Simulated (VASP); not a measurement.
# B16P16H (a cell with a defect) in VASP: notebook

The runs below take B16P16H (a cell with a defect) through single point, with PBE.

All numbers are computed with VASP 6.6.1; they aren't measurements. Logs are shortened: lines on timing, memory, paths and dates and some standing lists are left out, and cuts for length are marked.

## Step 1: The cell of the first run

The cell holds a defect, 33 atoms: a = 7.878 Å, b = 7.878 Å, c = 7.878 Å, α = 109.47°, β = 109.47°, γ = 109.47°.

## Step 2: Single point, PBE

INCAR

```
ALGO     = Normal         # electronic algorithm
EDIFF    = 1E-6           # SCF threshold, eV
ENCUT    = 420            # plane-wave cutoff, eV
GGA      = PE             # functional
GGA_COMPAT= False        
ISIF     = 2              # what is computed and relaxed
ISMEAR   = -1             # smearing method
LASPH    = True           # aspherical terms in the spheres
LCHARG   = True           # write CHGCAR
LELF     = True           # ELF
LREAL    = Auto         
LVHAR    = True         
LWAVE    = False          # write WAVECAR
NBANDS   = 86             # bands
NELECT   = 128.0        
NELM     = 120            # most SCF steps
PREC     = Accurate       # precision mode
SIGMA    = 0.01           # smearing width, eV
```

KPOINTS

```
Automatic mesh
0
Gamma
  1 1 1
  0.25 0.25 0.25
```

POSCAR

```
B16P16H
1.0
   -4.5480984000      4.5480984000     -4.5480984000
    4.5480984000      4.5480984000      4.5480984000
    4.5480984000     -4.5480984000     -4.5480984000
B P H
16 16 1
Direct
    0.0078651552      0.0071802536      0.0037681683
    0.0057195332      0.2418853779      0.7486011077
    0.0105216501      0.5037093085      0.5042289762
    0.0117018137      0.7545427117      0.2545066967
    0.2605946257      0.0058368350      0.7514513098
    0.2608516562      0.2534487820      0.5043681553
    0.2608066923      0.5019580271      0.2585350836
    0.2603947619      0.7890762654      0.0031570337
    0.5104290400      0.0034112059      0.5044939221
    0.5114043927      0.2547504249      0.2546293853
    0.5154025471      0.5037962679      0.0035525836
    0.5116497699      0.7544347545      0.7544265093
    0.7613315930      0.0035861141      0.2536051111
    0.7606602135      0.2540253966      0.0039587974
    0.7614996852      0.5041667524      0.7537527112
    0.7587672246      0.7502120007      0.5017738842
    0.0073229506     -0.0039747381      0.7503153406
    0.0118375847      0.2536134662      0.5042367817
    0.0095283778      0.5031683132      0.2531614092
    0.0050419973      0.7600258825      0.0045819149
    0.2609803913      0.0047015254      0.5032528540
    0.2607371028      0.2513077773      0.2553936608
    0.2610607545      0.4644110163      0.0042758530
    0.2614457506      0.7577664766      0.7487020290
    0.5153978199      0.0083467851      0.2587356070
    0.5112533405      0.2518163415      0.0037580541
    0.5103838563      0.5034368869      0.7522828662
    0.5118222596      0.7540798809      0.5044471993
    0.7595327093      0.0051608382      0.0040048606
    0.7610895138      0.2535763078      0.7549753101
    0.7605973301      0.5031395099      0.5035747468
    0.7618208085      0.7545829483      0.2550442840
    0.1794812751      0.5952263478     -0.0507694600
```

Potentials or basis: VASP PAW PBE potentials, release 64 (B, P, H).

Command:

```
> cat potpaw_PBE.64/B/POTCAR potpaw_PBE.64/P/POTCAR potpaw_PBE.64/H/POTCAR > POTCAR
> mpirun -np 1 vasp_std > vasp.out
```

OUTCAR:

```text
EDIFF = 1E-6
   ENCUT = 420
   GGA = PE
   ISIF = 2
   ISMEAR = -1
   LASPH = True
   LREAL = Auto
   NELECT = 128.0
   NELM = 120
   PREC = Accurate

 ion  position               nearest neighbor table
   1  0.008  0.007  0.004-  20 1.94  29 1.95  22 1.97  17 1.97
   2  0.006  0.242  0.749-  23 1.94  17 1.95  18 1.97  30 1.98
   3  0.011  0.504  0.504-  31 1.97  24 1.97  18 1.97  19 1.97
   4  0.012  0.755  0.255-  21 1.96  20 1.97  32 1.97  19 1.97
   5  0.261  0.006  0.751-  24 1.95  21 1.95  26 1.97  17 1.97
   6  0.261  0.253  0.504-  22 1.96  21 1.96  18 1.96  27 1.96
   7  0.261  0.502  0.259-  23 1.93  22 1.97  28 1.97  19 1.97
   8  0.260  0.789  0.003-  33 1.29  25 1.94  24 1.94  20 1.95  23 2.56
   9  0.510  0.003  0.504-  25 1.96  21 1.97  28 1.97  30 1.97
  10  0.511  0.255  0.255-  31 1.96  25 1.96  22 1.97  26 1.97
  11  0.515  0.504  0.004-  23 1.92  27 1.97  32 1.97  26 1.97
  12  0.512  0.754  0.754-  29 1.96  24 1.97  27 1.97  28 1.97
  13  0.761  0.004  0.254-  25 1.96  29 1.97  32 1.97  18 1.97
  14  0.761  0.254  0.004-  29 1.96  26 1.96  30 1.96  19 1.96
  15  0.761  0.504  0.754-  31 1.97  20 1.97  27 1.97  30 1.98
  16  0.759  0.750  0.502-  17 1.95  31 1.96  28 1.96  32 1.96
  17  0.007  0.996  0.750-   2 1.95  16 1.95   1 1.97   5 1.97
  18  0.012  0.254  0.504-   6 1.96  13 1.97   2 1.97   3 1.97
  19  0.010  0.503  0.253-  14 1.96   7 1.97   4 1.97   3 1.97
  20  0.005  0.760  0.005-   1 1.94   8 1.95   4 1.97  15 1.97
  21  0.261  0.005  0.503-   5 1.95   6 1.96   4 1.96   9 1.97
  22  0.261  0.251  0.255-   6 1.96   7 1.97   1 1.97  10 1.97
  23  0.261  0.464  0.004-  33 1.49  11 1.92   7 1.93   2 1.94   8 2.56
  24  0.261  0.758  0.749-   8 1.94   5 1.95  12 1.97   3 1.97
  25  0.515  0.008  0.259-   8 1.94   9 1.96  10 1.96  13 1.96
  26  0.511  0.252  0.004-  14 1.96   5 1.97  10 1.97  11 1.97
  27  0.510  0.503  0.752-   6 1.96  11 1.97  12 1.97  15 1.97
  28  0.512  0.754  0.504-  16 1.96   7 1.97   9 1.97  12 1.97
  29  0.760  0.005  0.004-   1 1.95  14 1.96  12 1.96  13 1.97
  30  0.761  0.254  0.755-  14 1.96   9 1.97   2 1.98  15 1.98
  31  0.761  0.503  0.504-  16 1.96  10 1.96   3 1.97  15 1.97
  32  0.762  0.755  0.255-  16 1.96  11 1.97  13 1.97   4 1.97
  33  0.179  0.595  0.949-   8 1.29  23 1.49

  LATTYP: Found a body centered cubic cell.
 ALAT       =     9.0961968000

  Lattice vectors:

 A1 = (  -4.5480984000,   4.5480984000,  -4.5480984000)
 A2 = (   4.5480984000,   4.5480984000,   4.5480984000)
 A3 = (   4.5480984000,  -4.5480984000,  -4.5480984000)

Analysis of symmetry for initial positions (statically):
=====================================================================
 Subroutine PRICEL returns:
 Original cell was already a primitive cell.

 Routine SETGRP: Setting up the symmetry group for a
 body centered cubic supercell.

 Subroutine GETGRP returns: Found  1 space group operations
 (whereof  1 operations were pure point group operations)
 out of a pool of 48 trial point group operations.

The static configuration has the point symmetry C_1 .

Analysis of symmetry for dynamics (positions and initial velocities):
=====================================================================
 Subroutine PRICEL returns:
 Original cell was already a primitive cell.

 Routine SETGRP: Setting up the symmetry group for a
 body centered cubic supercell.

 Subroutine GETGRP returns: Found  1 space group operations
 (whereof  1 operations were pure point group operations)
 out of a pool of 48 trial point group operations.

The dynamic configuration has the point symmetry C_1 .

 Subroutine INISYM returns: Found  1 space group operations
 (whereof  1 operations are pure point group operations),
 and found     1 'primitive' translations

----------------------------------------------------------------------------------------

                                     Primitive cell

  volume of cell :     376.3133

  direct lattice vectors                    reciprocal lattice vectors
    -4.548098400  4.548098400 -4.548098400     0.000000000  0.109936056 -0.109936056
     4.548098400  4.548098400  4.548098400     0.109936056  0.109936056  0.000000000
     4.548098400 -4.548098400 -4.548098400     0.109936056  0.000000000 -0.109936056

  length of vectors
     7.877537507  7.877537507  7.877537507     0.155473061  0.155473061  0.155473061

  position of ions in fractional coordinates (direct lattice)
     0.007865155  0.007180254  0.003768168
     0.005719533  0.241885378  0.748601108
     0.010521650  0.503709308  0.504228976
     0.011701814  0.754542712  0.254506697
     0.260594626  0.005836835  0.751451310
     0.260851656  0.253448782  0.504368155
[... 25 lines left out ...]
     0.761820808  0.754582948  0.255044284
     0.179481275  0.595226348  0.949230540

  ion indices of the primitive-cell ions
   primitive index   ion index
                 1           1
                 2           2
                 3           3
                 4           4
                 5           5
                 6           6
[... 25 lines left out ...]
                32          32
                33          33

----------------------------------------------------------------------------------------

 KPOINTS: Automatic mesh

Automatic generation of k-mesh.
 Grid dimensions read from file:
 generate k-points for:    1    1    1

 Generating k-lattice:

  Cartesian coordinates                     Fractional coordinates (reciprocal lattice)
     0.000000000  0.109936056 -0.109936056     1.000000000  0.000000000  0.000000000
     0.109936056  0.109936056  0.000000000     0.000000000  1.000000000  0.000000000
     0.109936056  0.000000000 -0.109936056     0.000000000  0.000000000  1.000000000

  Length of vectors
     0.155473061  0.155473061  0.155473061

  Shift w.r.t. Gamma in fractional coordinates (k-lattice)
     0.250000000  0.250000000  0.250000000

 Subroutine IBZKPT returns following result:
 ===========================================

 Found      1 irreducible k-points:

 Following reciprocal coordinates:
            Coordinates               Weight
  0.250000  0.250000  0.250000      2.000000
   k-points           NKPTS =      1   k-points in BZ     NKDIM =      1   number of bands    NBANDS=     86
   number of dos      NEDOS =    301   number of ions     NIONS =     33
   total plane-waves  NPLWV = 157464
   dimension x,y,z NGX =    54 NGY =   54 NGZ =   54
   dimension x,y,z NGXF=   108 NGYF=  108 NGZF=  108
   ions per type =              16  16   1
   NGX,Y,Z   is equivalent  to a cutoff of  11.40, 11.40, 11.40 a.u.
   NGXF,Y,Z  is equivalent  to a cutoff of  22.79, 22.79, 22.79 a.u.
 SYSTEM =  unknown system
   PREC   = accura    normal or accurate (medium, high low for compatibility)
   ISTART =      0    job   : 0-new  1-cont  2-samecut
   ICHARG =      2    charge: 1-file 2-atom 10-const
   ISPIN  =      1    spin polarized calculation?
   LNONCOLLINEAR =      F non collinear calculations
   LSORBIT =      F    spin-orbit coupling
   LASPH  =      T    aspherical Exc in radial PAW
   ENCUT  =  420.0 eV  30.87 Ry    5.56 a.u.  13.16 13.16 13.16*2*pi/ulx,y,z
   NELM   =    120;   NELMIN=  2; NELMDL= -5     # of ELM steps
   EDIFF  = 0.1E-05   stopping-criterion for ELM
   LREAL  =      T    real-space projection
   EDIFFG = 0.1E-04   stopping-criterion for IOM
   NSW    =      0    number of steps for IOM
   IBRION =     -1    ionic relax: 0-MD 1-quasi-New 2-CG
   NFREE  =      0    steps in history (QN), initial steepest desc. (CG)
   ISIF   =      2    stress and relaxation
   ISYM   =      2    0-nonsym 1-usesym 2-fastsym
   POTIM  = 0.5000    time-step for ionic-motion
   TEBEG  =    0.0;   TEEND  =   0.0 temperature during run
   PSTRESS=    0.0 pullay stress
   NELECT =     128.0000    total number of electrons
   NUPDOWN=      -1.0000    fix difference up-down
   EMIN   =  10.00;   EMAX   =-10.00  energy-range for DOS
   EFERMI =   0.00;   METHOD = LEGACY
   ISMEAR =    -1;   SIGMA  =   0.01  broadening in eV -4-tet -1-fermi 0-gaus
   EFERMI_NEDOS =   21; number of points for ismear=-14 and -15
   IALGO  =     38    algorithm
   IMIX   =      4    mixing-type and parameters
     AMIX     =   0.40;   BMIX     =  1.00
     AMIX_MAG =   1.60;   BMIX_MAG =  1.00
  volume/ion in A,a.u.               =      11.40        76.95
  Fermi-wavevector in a.u.,A,eV,Ry     =   1.142777  2.159536 17.768395  1.305940
  Thomas-Fermi vector in A             =   2.279474
   LORBIT       =      0    0 simple, 1 ext, 2 COOP (PROOUT), +10 PAW based schemes
   GGA     = PE    functional components
   LHFCALC =     F    Hartree Fock is set to
   AEXX    =    0.0000 exact exchange contribution
   IVDW    =     0    specifies the selected vdW correction
   LEPSILON=     F    determine dielectric tensor
   LRPA    =     F    only Hartree local field effects (RPA)
 non-spin polarized calculation
  energy-cutoff  :      420.00
  volume of cell :      376.31
 maximum number of plane-waves:      7416
 NGX is ok and might be reduce to    54
   NGX = 27   NGY = 27   NGZ = 27

 number of electron     127.9999999 magnetization

 Free energy of the ion-electron system (eV)
  ---------------------------------------------------
  ext. energy  EPLUGINS =         0.00000000
  ---------------------------------------------------
  free energy    TOTEN  =      -213.82916230 eV

  energy without entropy =     -213.82916230  energy(sigma->0) =     -213.82916230

 E-fermi :   6.6565     XC(G=0): -10.8518

 val. band max:        6.3584473675   @ k =   0.2500   0.2500   0.2500
 cond. band min:       8.4370733782   @ k =   0.2500   0.2500   0.2500
 fundamental gap:      2.0786260107
 Fermi energy:         6.6564725778

 k-point     1 :       0.2500    0.2500    0.2500
  band No.  band energies     occupation
      1      -7.3678      2.00000
      2      -6.9659      2.00000
      3      -6.8627      2.00000
      4      -6.8589      2.00000
      5      -5.0518      2.00000
      6      -4.5746      2.00000
[... 68 lines left out ...]
     75      10.0662      0.00000
     76      10.1597      0.00000
 [bands above 76 left out]

------------------------ aborting loop because EDIFF is reached ----------------------------------------

  FORCE on cell =-STRESS in cart. coord.  units (eV):
  Direction    XX          YY          ZZ          XY          YZ          ZX
  --------------------------------------------------------------------------------------
  -------------------------------------------------------------------------------------
  Total       -4.7552707     -4.8622518     -5.0721581      2.7029013      2.8114466      2.7562324
  in kB      -20.2458625    -20.7013408    -21.5950302     11.5077713     11.9699096     11.7348316
  external PRESSURE =     -20.8474112 kB  Pullay stress =       0.0000000 kB

 VOLUME and BASIS-vectors are now :
 -----------------------------------------------------------------------------
  energy-cutoff  :      420.00
  volume of cell :      376.31
      direct lattice vectors                 reciprocal lattice vectors
    -4.548098400  4.548098400 -4.548098400     0.000000000  0.109936056 -0.109936056
     4.548098400  4.548098400  4.548098400     0.109936056  0.109936056  0.000000000
     4.548098400 -4.548098400 -4.548098400     0.109936056  0.000000000 -0.109936056

 POSITION                                       TOTAL-FORCE (eV/Angst)
 -----------------------------------------------------------------------------------
      0.01402      0.05129     -0.02025         0.000598      0.000853      0.000644
      4.47882     -2.27858     -2.33061        -0.007183     -0.007510      0.003359
      4.53635      0.04549     -0.05022        -0.000254     -0.000641      0.001023
      4.53603      2.32743      2.22099         0.001036      0.000680     -0.000237
      2.25901     -2.20592     -4.57634        -0.000412     -0.000511      0.000125
      2.26025      0.04517     -2.32759        -0.002103     -0.000303     -0.000220
[... 25 lines left out ...]
      1.12705      5.73679     -1.19289        -0.000518     -0.001227      0.001806
      6.20804     -0.79375     -2.42634        -0.013767     -0.026091     -0.043514
 -----------------------------------------------------------------------------------
    total drift:                               -0.006705      0.001202     -0.000330

  FREE ENERGIE OF THE ION-ELECTRON SYSTEM (eV)
  ---------------------------------------------------
  free  energy   TOTEN  =      -213.8291622984 eV

  energy  without entropy=     -213.8291622984  energy(sigma->0) =     -213.82916230
```

Wall time 61 s (1 thread of Intel Xeon Platinum 8375C at 2.90GHz (Ice Lake), shared host); peak memory 0.38 GiB.

What came out:

```
Free energy   : -213.8292 eV
Largest force : 0.053 eV/Å
```

Forces on the atoms (eV/Å):
```
B    0.001  0.001  0.001
B   -0.007 -0.008  0.003
B    0.000 -0.001  0.001
B    0.001  0.001  0.000
B    0.000 -0.001  0.000
B   -0.002  0.000  0.000
B    0.001 -0.006 -0.006
B    0.007  0.012 -0.003
B    0.000 -0.001  0.000
B    0.001  0.001  0.000
B   -0.005  0.003 -0.005
B    0.001  0.001 -0.001
B   -0.001  0.001  0.001
B   -0.001 -0.001  0.000
B   -0.001  0.000  0.001
B    0.000  0.000 -0.002
P    0.001  0.003  0.005
P    0.000 -0.002 -0.002
P   -0.003  0.002  0.000
P   -0.005  0.005 -0.004
P    0.001  0.001  0.001
P    0.003  0.002  0.001
P    0.025  0.020  0.040
P    0.003 -0.003 -0.003
P   -0.003 -0.004  0.008
P    0.000  0.003  0.003
P    0.001 -0.002  0.000
P   -0.003 -0.002  0.001
P    0.001  0.002  0.001
P   -0.001  0.001 -0.001
P    0.002  0.000  0.000
P   -0.001 -0.001  0.002
H   -0.014 -0.026 -0.044
```

Levels at points of the mesh, in eV from the Fermi level:
| k point | band 62 | band 63 | band 64 | band 65 | band 66 | band 67 |
| --- | --- | --- | --- | --- | --- | --- |
| (0.25, 0.25, 0.25) | -0.32 | -0.31 | -0.30 | 1.78 | 3.02 | 3.18 |

Caveat: the k points lie up to 0.98 Å⁻¹ apart; the cell carries a net charge on a neutralising background, which shifts energy and pressure; the cell is charged against a uniform background, so pressure and absolute levels hang on convention.

## Step 3: Single point, PBE

INCAR

```
PREC = Accurate ; ENCUT = 420
EDIFF = 1E-6 ; ISMEAR = -1
SIGMA = 0.01 ; LREAL = Auto
LASPH = T ; NELM = 120
ALGO = Normal ; ISIF = 2
LWAVE = F ; LCHARG = T
GGA = PE ; LELF = T
LVHAR = T ; NBANDS = 86
NELECT = 128.0 ; GGA_COMPAT = F
```

KPOINTS is that of step 2.

POSCAR

```
B16P16H
1.0
   -4.5480984000      4.5480984000     -4.5480984000
    4.5480984000      4.5480984000      4.5480984000
    4.5480984000     -4.5480984000     -4.5480984000
B P H
16 16 1
Direct
    0.0106094890      0.0052606601      0.0027886380
    0.0057787888      0.2496194893      0.7409462601
    0.0079752012      0.5048137261      0.5062820321
    0.0117922910      0.7555581911      0.2536463371
    0.2609371864      0.0054094036      0.7525429749
    0.2606777373      0.2525158647      0.5049088208
    0.2604359879      0.5041421267      0.2877218971
    0.2608792501      0.7595457917      0.0010994705
    0.5105149000      0.0055507814      0.5024883587
    0.5117468435      0.2554811699      0.2535346421
    0.5155046777      0.5045833001      0.0029481552
    0.5114369337      0.7556276707      0.7537483138
    0.7588425308      0.0028201896      0.2492690132
    0.7615777398      0.2547995663      0.0032409149
    0.7607305726      0.5050162283      0.7531184901
    0.7614132755      0.7546522081      0.5026549118
    0.0119126710      0.0052881442      0.7526932575
    0.0074185950      0.2513653838      0.4951300086
    0.0051356629      0.5056246145      0.2591036729
    0.0096130286      0.7542086161      0.0022730379
    0.2610692196      0.0043052059      0.5037854942
    0.2615384267      0.2497482244      0.2568222798
    0.2611666230      0.5053103073     -0.0361785268
    0.2608238423      0.7564128340      0.7504295641
    0.5119021831      0.0055062573      0.2531650371
    0.5104819192      0.2533197171      0.0025417216
    0.5112926976      0.5047992145      0.7509279043
    0.5154310206      0.7597370804      0.5072933338
    0.7606695581      0.0046137964      0.0021787128
    0.7611675684      0.2560212857      0.7526490632
    0.7596205482      0.5050631710      0.5042450269
    0.7619344823      0.7561047932      0.2536816266
    0.1785804590      0.4491846526      0.0937140014
```

Potentials or basis: VASP PAW PBE potentials, release 64 (B, P, H).

Command:

```
> cat potpaw_PBE.64/B/POTCAR potpaw_PBE.64/P/POTCAR potpaw_PBE.64/H/POTCAR > POTCAR
> mpirun -np 1 vasp_std > vasp.out
```

Wall time 68 s (1 thread of Intel Xeon Platinum 8375C at 2.90GHz (Ice Lake), shared host); peak memory 0.39 GiB.

The run converged. Its results:

- Free energy: -213.8290 eV
- Largest force: 0.060 eV/Å

Forces on the atoms (eV/Å):
```
B    0.000 -0.001  0.001
B   -0.003  0.000  0.004
B    0.000  0.000  0.001
B    0.000  0.000  0.000
B   -0.002 -0.001 -0.001
B   -0.002 -0.001  0.000
B    0.017 -0.003 -0.021
B    0.002  0.006  0.003
B    0.000 -0.001  0.001
B   -0.001  0.000  0.000
B   -0.004  0.005 -0.001
B    0.001  0.001 -0.001
B    0.001  0.001 -0.001
B   -0.001 -0.002  0.000
B   -0.001  0.000  0.001
B    0.000 -0.001 -0.001
P   -0.002 -0.001  0.000
P    0.000 -0.004  0.000
P   -0.004  0.005 -0.004
P   -0.003 -0.001  0.000
P    0.002 -0.001 -0.001
P    0.005  0.002  0.003
P    0.019 -0.034 -0.012
P    0.002 -0.002 -0.002
P   -0.003 -0.002  0.000
P   -0.001 -0.001  0.002
P   -0.001 -0.002 -0.003
P   -0.003 -0.008  0.003
P    0.000 -0.002 -0.001
P    0.000  0.001  0.000
P    0.001  0.000 -0.002
P    0.000 -0.001  0.003
H   -0.017  0.048  0.031
```

Levels at points of the mesh, in eV from the Fermi level:
| k point | band 61 | band 62 | band 63 | band 64 | band 65 | band 66 | band 67 | band 68 |
| --- | --- | --- | --- | --- | --- | --- | --- | --- |
| (0.25, 0.25, 0.25) | -0.37 | -0.32 | -0.32 | -0.30 | 1.79 | 3.01 | 3.18 | 3.20 |

Caveat: the k points lie up to 0.98 Å⁻¹ apart; the cell carries a net charge on a neutralising background, which shifts energy and pressure; the cell is charged against a uniform background, so pressure and absolute levels hang on convention.
